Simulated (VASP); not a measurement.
# HgPt (P4/mmm) in VASP: further runs

HgPt is run at these levels: r2SCAN; tasks: electric field gradients.

Program: VASP 6.6.1. These are calculated values, not measurements. Logs are shortened: lines on timing, memory, paths and dates and some standing lists are left out, and cuts for length are marked.

## (1) The cell of the first run

Symmetry: P4/mmm, No. 123, tetragonal system. Conventional cell: a = 2.699 Å, b = 2.699 Å, c = 3.475 Å, α = 90.00°, β = 90.00°, γ = 90.00°. Within 3.4 Å of Hg (site symmetry 4/mmm) lie 8 Pt at 2.58 Å and 4 Hg at 2.70 Å. Pt (site symmetry 4/mmm) has 8 Hg at 2.58 Å and 4 Pt at 2.70 Å within 3.4 Å.

## (2) Electric field gradients, r2SCAN (volume scaled by 0.75)

Contents of POSCAR:

```
HgPt
1.0
    2.6993326406      0.0000000000      0.0000000000
    0.0000000000      2.6993326406      0.0000000000
    0.0000000000      0.0000000000      3.4752431338
Hg Pt
1 1
Direct
    0.0000000000      0.0000000000      0.0000000000
    0.5000000000      0.5000000000      0.5000000000
```

Contents of INCAR.step1:

```
PREC = Accurate
ENCUT = 520
ISMEAR = -1
SIGMA = 0.05
LREAL = False
LASPH = True
NELM = 100
NBANDS = 18
GGA = PE
ALGO = Normal
EDIFF = 1E-4
LWAVE = True
LCHARG = False
```

Contents of INCAR.step2:

```
PREC = Accurate
ENCUT = 520
EDIFF = 1E-8
ISMEAR = -1
SIGMA = 0.05
LREAL = False
LASPH = True
NELM = 100
ALGO = Normal
ISIF = 2
LWAVE = False
LCHARG = False
METAGGA = R2SCAN
LMIXTAU = True
LEFG = True
NBANDS = 18
ISTART = 1
```

Contents of KPOINTS:

```
Automatic mesh
0
Gamma
  12 12 10
```

Potentials or basis: VASP PAW PBE potentials, release 64 (Hg, Pt).

Run with:

```
> cat potpaw_PBE.64/Hg/POTCAR potpaw_PBE.64/Pt/POTCAR > POTCAR
> cp INCAR.step1 INCAR
> mpirun -np 1 vasp_std > vasp.out
> cp INCAR.step2 INCAR
> mpirun -np 1 vasp_std > vasp.out
```

OUTCAR:

```text
PREC = Accurate
   ENCUT = 520
   EDIFF = 1E-8
   ISMEAR = -1
   LREAL = False
   LASPH = True
   NELM = 100
   ISIF = 2
   METAGGA = R2SCAN
   ISTART = 1

 ion  position               nearest neighbor table
   1  0.000  0.000  0.000-   2 2.58   2 2.58   2 2.58   2 2.58   2 2.58   2 2.58   2 2.58   2 2.58

   2  0.500  0.500  0.500-   1 2.58   1 2.58   1 2.58   1 2.58   1 2.58   1 2.58   1 2.58   1 2.58

  LATTYP: Found a simple tetragonal cell.
 ALAT       =     2.6993326406
 C/A-ratio  =     1.2874453046

  Lattice vectors:

 A1 = (   2.6993326406,   0.0000000000,   0.0000000000)
 A2 = (   0.0000000000,   2.6993326406,   0.0000000000)
 A3 = (   0.0000000000,   0.0000000000,   3.4752431338)

Analysis of symmetry for initial positions (statically):
=====================================================================
 Subroutine PRICEL returns:
 Original cell was already a primitive cell.

 Routine SETGRP: Setting up the symmetry group for a
 simple tetragonal supercell.

 Subroutine GETGRP returns: Found 16 space group operations
 (whereof 16 operations were pure point group operations)
 out of a pool of 16 trial point group operations.

The static configuration has the point symmetry D_4h.

Analysis of symmetry for dynamics (positions and initial velocities):
=====================================================================
 Subroutine PRICEL returns:
 Original cell was already a primitive cell.

 Routine SETGRP: Setting up the symmetry group for a
 simple tetragonal supercell.

 Subroutine GETGRP returns: Found 16 space group operations
 (whereof 16 operations were pure point group operations)
 out of a pool of 16 trial point group operations.

The dynamic configuration has the point symmetry D_4h.

 Subroutine INISYM returns: Found 16 space group operations
 (whereof 16 operations are pure point group operations),
 and found     1 'primitive' translations

----------------------------------------------------------------------------------------

                                     Primitive cell

  volume of cell :      25.3220

  direct lattice vectors                    reciprocal lattice vectors
     2.699332641  0.000000000  0.000000000     0.370461938  0.000000000  0.000000000
     0.000000000  2.699332641  0.000000000     0.000000000  0.370461938  0.000000000
     0.000000000  0.000000000  3.475243134     0.000000000  0.000000000  0.287749651

  length of vectors
     2.699332641  2.699332641  3.475243134     0.370461938  0.370461938  0.287749651

  position of ions in fractional coordinates (direct lattice)
     0.000000000  0.000000000  0.000000000
     0.500000000  0.500000000  0.500000000

  ion indices of the primitive-cell ions
   primitive index   ion index
                 1           1
                 2           2

----------------------------------------------------------------------------------------

 KPOINTS: Automatic mesh

Automatic generation of k-mesh.
 Grid dimensions read from file:
 generate k-points for:   12   12   10

 Generating k-lattice:

  Cartesian coordinates                     Fractional coordinates (reciprocal lattice)
     0.030871828  0.000000000  0.000000000     0.083333333  0.000000000  0.000000000
     0.000000000  0.030871828  0.000000000     0.000000000  0.083333333  0.000000000
     0.000000000  0.000000000  0.028774965     0.000000000  0.000000000  0.100000000

  Length of vectors
     0.030871828  0.030871828  0.028774965

  Shift w.r.t. Gamma in fractional coordinates (k-lattice)
     0.000000000  0.000000000  0.000000000

 Subroutine IBZKPT returns following result:
 ===========================================

 Found    168 irreducible k-points:

 Following reciprocal coordinates:
            Coordinates               Weight
  0.000000  0.000000  0.000000      1.000000
  0.083333  0.000000  0.000000      4.000000
  0.166667  0.000000  0.000000      4.000000
  0.250000  0.000000  0.000000      4.000000
  0.333333  0.000000  0.000000      4.000000
  0.416667  0.000000  0.000000      4.000000
[... 16 lines left out ...]
  0.333333  0.333333  0.000000      4.000000
  0.416667  0.333333  0.000000      8.000000
 [... further k-points ...]
   k-points           NKPTS =    168   k-points in BZ     NKDIM =    168   number of bands    NBANDS=     18
   number of dos      NEDOS =    301   number of ions     NIONS =      2
   total plane-waves  NPLWV =  11200
   dimension x,y,z NGX =    20 NGY =   20 NGZ =   28
   dimension x,y,z NGXF=    40 NGYF=   40 NGZF=   56
   ions per type =               1   1
   NGX,Y,Z   is equivalent  to a cutoff of  12.32, 12.32, 13.39 a.u.
   NGXF,Y,Z  is equivalent  to a cutoff of  24.64, 24.64, 26.79 a.u.
 SYSTEM =  unknown system
   PREC   = accura    normal or accurate (medium, high low for compatibility)
   ISTART =      1    job   : 0-new  1-cont  2-samecut
   ICHARG =      0    charge: 1-file 2-atom 10-const
   ISPIN  =      1    spin polarized calculation?
   LNONCOLLINEAR =      F non collinear calculations
   LSORBIT =      F    spin-orbit coupling
   LASPH  =      T    aspherical Exc in radial PAW
   ENCUT  =  520.0 eV  38.22 Ry    6.18 a.u.   5.02  5.02  6.46*2*pi/ulx,y,z
   NELM   =    100;   NELMIN=  2; NELMDL=  0     # of ELM steps
   EDIFF  = 0.1E-07   stopping-criterion for ELM
   LREAL  =      F    real-space projection
   EDIFFG = 0.1E-06   stopping-criterion for IOM
   NSW    =      0    number of steps for IOM
   IBRION =     -1    ionic relax: 0-MD 1-quasi-New 2-CG
   NFREE  =      0    steps in history (QN), initial steepest desc. (CG)
   ISIF   =      2    stress and relaxation
   ISYM   =      2    0-nonsym 1-usesym 2-fastsym
   POTIM  = 0.5000    time-step for ionic-motion
   TEBEG  =    0.0;   TEEND  =   0.0 temperature during run
   PSTRESS=    0.0 pullay stress
   NELECT =      22.0000    total number of electrons
   NUPDOWN=      -1.0000    fix difference up-down
   EMIN   =  10.00;   EMAX   =-10.00  energy-range for DOS
   EFERMI =   0.00;   METHOD = LEGACY
   ISMEAR =    -1;   SIGMA  =   0.05  broadening in eV -4-tet -1-fermi 0-gaus
   EFERMI_NEDOS =   21; number of points for ismear=-14 and -15
   IALGO  =     38    algorithm
   IMIX   =      4    mixing-type and parameters
     AMIX     =   0.40;   BMIX     =  1.00
     AMIX_MAG =   1.60;   BMIX_MAG =  1.00
  volume/ion in A,a.u.               =      12.66        85.44
  Fermi-wavevector in a.u.,A,eV,Ry     =   1.562127  2.951992 33.201499  2.440241
  Thomas-Fermi vector in A             =   2.665091
   LORBIT       =      0    0 simple, 1 ext, 2 COOP (PROOUT), +10 PAW based schemes
   METAGGA = R2SCAN    functional components
   LHFCALC =     F    Hartree Fock is set to
   AEXX    =    0.0000 exact exchange contribution
   IVDW    =     0    specifies the selected vdW correction
   LEPSILON=     F    determine dielectric tensor
   LRPA    =     F    only Hartree local field effects (RPA)
 non-spin polarized calculation
  energy-cutoff  :      520.00
  volume of cell :       25.32
 maximum number of plane-waves:       704
   NGX = 11   NGY = 11   NGZ = 13

 number of electron      21.9999999 magnetization

 Free energy of the ion-electron system (eV)
  ---------------------------------------------------
  ext. energy  EPLUGINS =         0.00000000
  ---------------------------------------------------
  free energy    TOTEN  =       -97.66271902 eV

  energy without entropy =      -97.65894590  energy(sigma->0) =      -97.66083246

 E-fermi :  12.3925     XC(G=0): -15.8290

 val. band max:       12.3911166174   @ k =   0.5000   0.2500   0.2000
 cond. band min:      12.3926352384   @ k =   0.5000   0.5000   0.0000
 fundamental gap:      0.0015186210
 Fermi energy:        12.3925029347

 k-point     1 :       0.0000    0.0000    0.0000
  band No.  band energies     occupation
      1      -2.4031      2.00000
      2      -0.0150      2.00000
      3       0.0796      2.00000
      4       2.9546      2.00000
      5       2.9546      2.00000
      6       4.2842      2.00000
[... 10 lines left out ...]
     17      31.9775      0.00000
     18      31.9775      0.00000

 k-point     2 :       0.0833    0.0000    0.0000
  band No.  band energies     occupation
      1      -2.1917      2.00000
      2       0.0879      2.00000
      3       0.2239      2.00000
      4       2.8716      2.00000
      5       3.0082      2.00000
      6       4.1956      2.00000
[... 10 lines left out ...]
     17      31.2512      0.00000
     18      32.3996      0.00000
[... 442 lines left out ...]
 k-point    24 :       0.4167    0.3333    0.0000
  band No.  band energies     occupation
      1       0.1000      2.00000
      2       0.8433      2.00000
      3       1.0784      2.00000
      4       1.1459      2.00000
      5       4.0988      2.00000
      6       6.4116      2.00000
[... 10 lines left out ...]
     17      26.0427      0.00000
     18      26.8615      0.00000

 [... further k-points ...]
[... 5 lines left out ...]
  --------------------------------------------------------------------------------------
  -------------------------------------------------------------------------------------
  Total       22.3340250     22.3340250     22.9478929      0.0000000      0.0000000      0.0000000
  in kB     1413.1217282   1413.1217282   1451.9624674      0.0000000      0.0000000      0.0000000
  external PRESSURE =    1426.0686413 kB  Pullay stress =       0.0000000 kB

 VOLUME and BASIS-vectors are now :
 -----------------------------------------------------------------------------
  energy-cutoff  :      520.00
  volume of cell :       25.32
      direct lattice vectors                 reciprocal lattice vectors
     2.699332641  0.000000000  0.000000000     0.370461938  0.000000000  0.000000000
     0.000000000  2.699332641  0.000000000     0.000000000  0.370461938  0.000000000
     0.000000000  0.000000000  3.475243134     0.000000000  0.000000000  0.287749651

 POSITION                                       TOTAL-FORCE (eV/Angst)
 -----------------------------------------------------------------------------------
      0.00000      0.00000      0.00000         0.000000      0.000000      0.000000
      1.34967      1.34967      1.73762         0.000000      0.000000      0.000000
 -----------------------------------------------------------------------------------
    total drift:                               -0.000000      0.000000      0.000000

  FREE ENERGIE OF THE ION-ELECTRON SYSTEM (eV)
  ---------------------------------------------------
  free  energy   TOTEN  =       -97.6627190161 eV

  energy  without entropy=      -97.6589458965  energy(sigma->0) =      -97.66083246

 Electric field gradients (V/A^2)
---------------------------------------------------------------------
 ion       V_xx      V_yy      V_zz      V_xy      V_xz      V_yz
---------------------------------------------------------------------
   1      75.335    75.335  -150.670    -0.000     0.000    -0.000
   2     -69.558   -69.558   139.116     0.000    -0.000    -0.000
---------------------------------------------------------------------

 Electric field gradients after diagonalization (V/A^2)
 (convention: |V_zz| > |V_xx| > |V_yy|)
----------------------------------------------------------------------
 ion       V_xx      V_yy      V_zz     asymmetry (V_yy - V_xx)/ V_zz
----------------------------------------------------------------------
   1      75.335    75.335  -150.670       0.000
   2     -69.558   -69.558   139.116       0.000
----------------------------------------------------------------------

           NMR quadrupolar parameters

 Cq : quadrupolar parameter    Cq=e*Q*V_zz/h
 eta: asymmetry parameters     (V_yy - V_xx)/ V_zz
 Q  : nuclear electric quadrupole moment in mb (millibarn)
----------------------------------------------------------------------
 ion       Cq(MHz)       eta       Q (mb)
----------------------------------------------------------------------
   1      -0.364       0.000       1.000
   2       0.336       0.000       1.000
----------------------------------------------------------------------
```

Wall time 2.1 min (1 thread of Intel Xeon 6975P-C (Granite Rapids), shared host); peak memory 0.2 GiB.

Results:

- Free energy: -97.6627 eV
- Pressure: 142.6 GPa
- Band gap on the k mesh: zero (band 11 reaches 16.29 eV, above the bottom of band 12 at 10.28 eV)

Stress tensor (GPa, compression positive):
```
141.31   0.00   0.00
  0.00 141.31   0.00
  0.00   0.00 145.20
```

Levels at points of the mesh, in eV from the Fermi level:
```csv
k point,band 9,band 10,band 11,band 12,band 13,band 14
"(0.00, 0.00, 0.00)",-1.62,-1.62,-1.47,1.08,9.57,9.57
"(0.50, 0.00, 0.00)",-4.18,-3.98,-2.98,1.26,10.94,12.75
"(0.50, 0.50, 0.00)",-1.85,-1.26,-1.26,0.00,6.89,8.12
"(0.00, 0.00, 0.50)",-4.03,-3.82,-3.82,-1.89,16.07,17.30
"(0.50, 0.00, 0.50)",-2.70,-2.26,-1.63,-1.53,4.66,5.18
"(0.50, 0.50, 0.50)",-2.92,0.02,2.94,7.38,7.41,7.41
```

Electric field gradients, principal values (V/Å²):
```
atom    least   middle  greatest (by size)
1 Hg   75.335   75.335            -150.670
2 Pt  -69.558  -69.558             139.116
```

Caveat: without QUAD_EFG the Cq values of the log hold for a quadrupole moment of 1 mb, not for the nuclei; the PAW data sets were made with another functional, which shifts forces and pressure a little; spin-orbit coupling is left out, which moves the levels of the heavy elements.

(Part 1 of 2 ends here.)
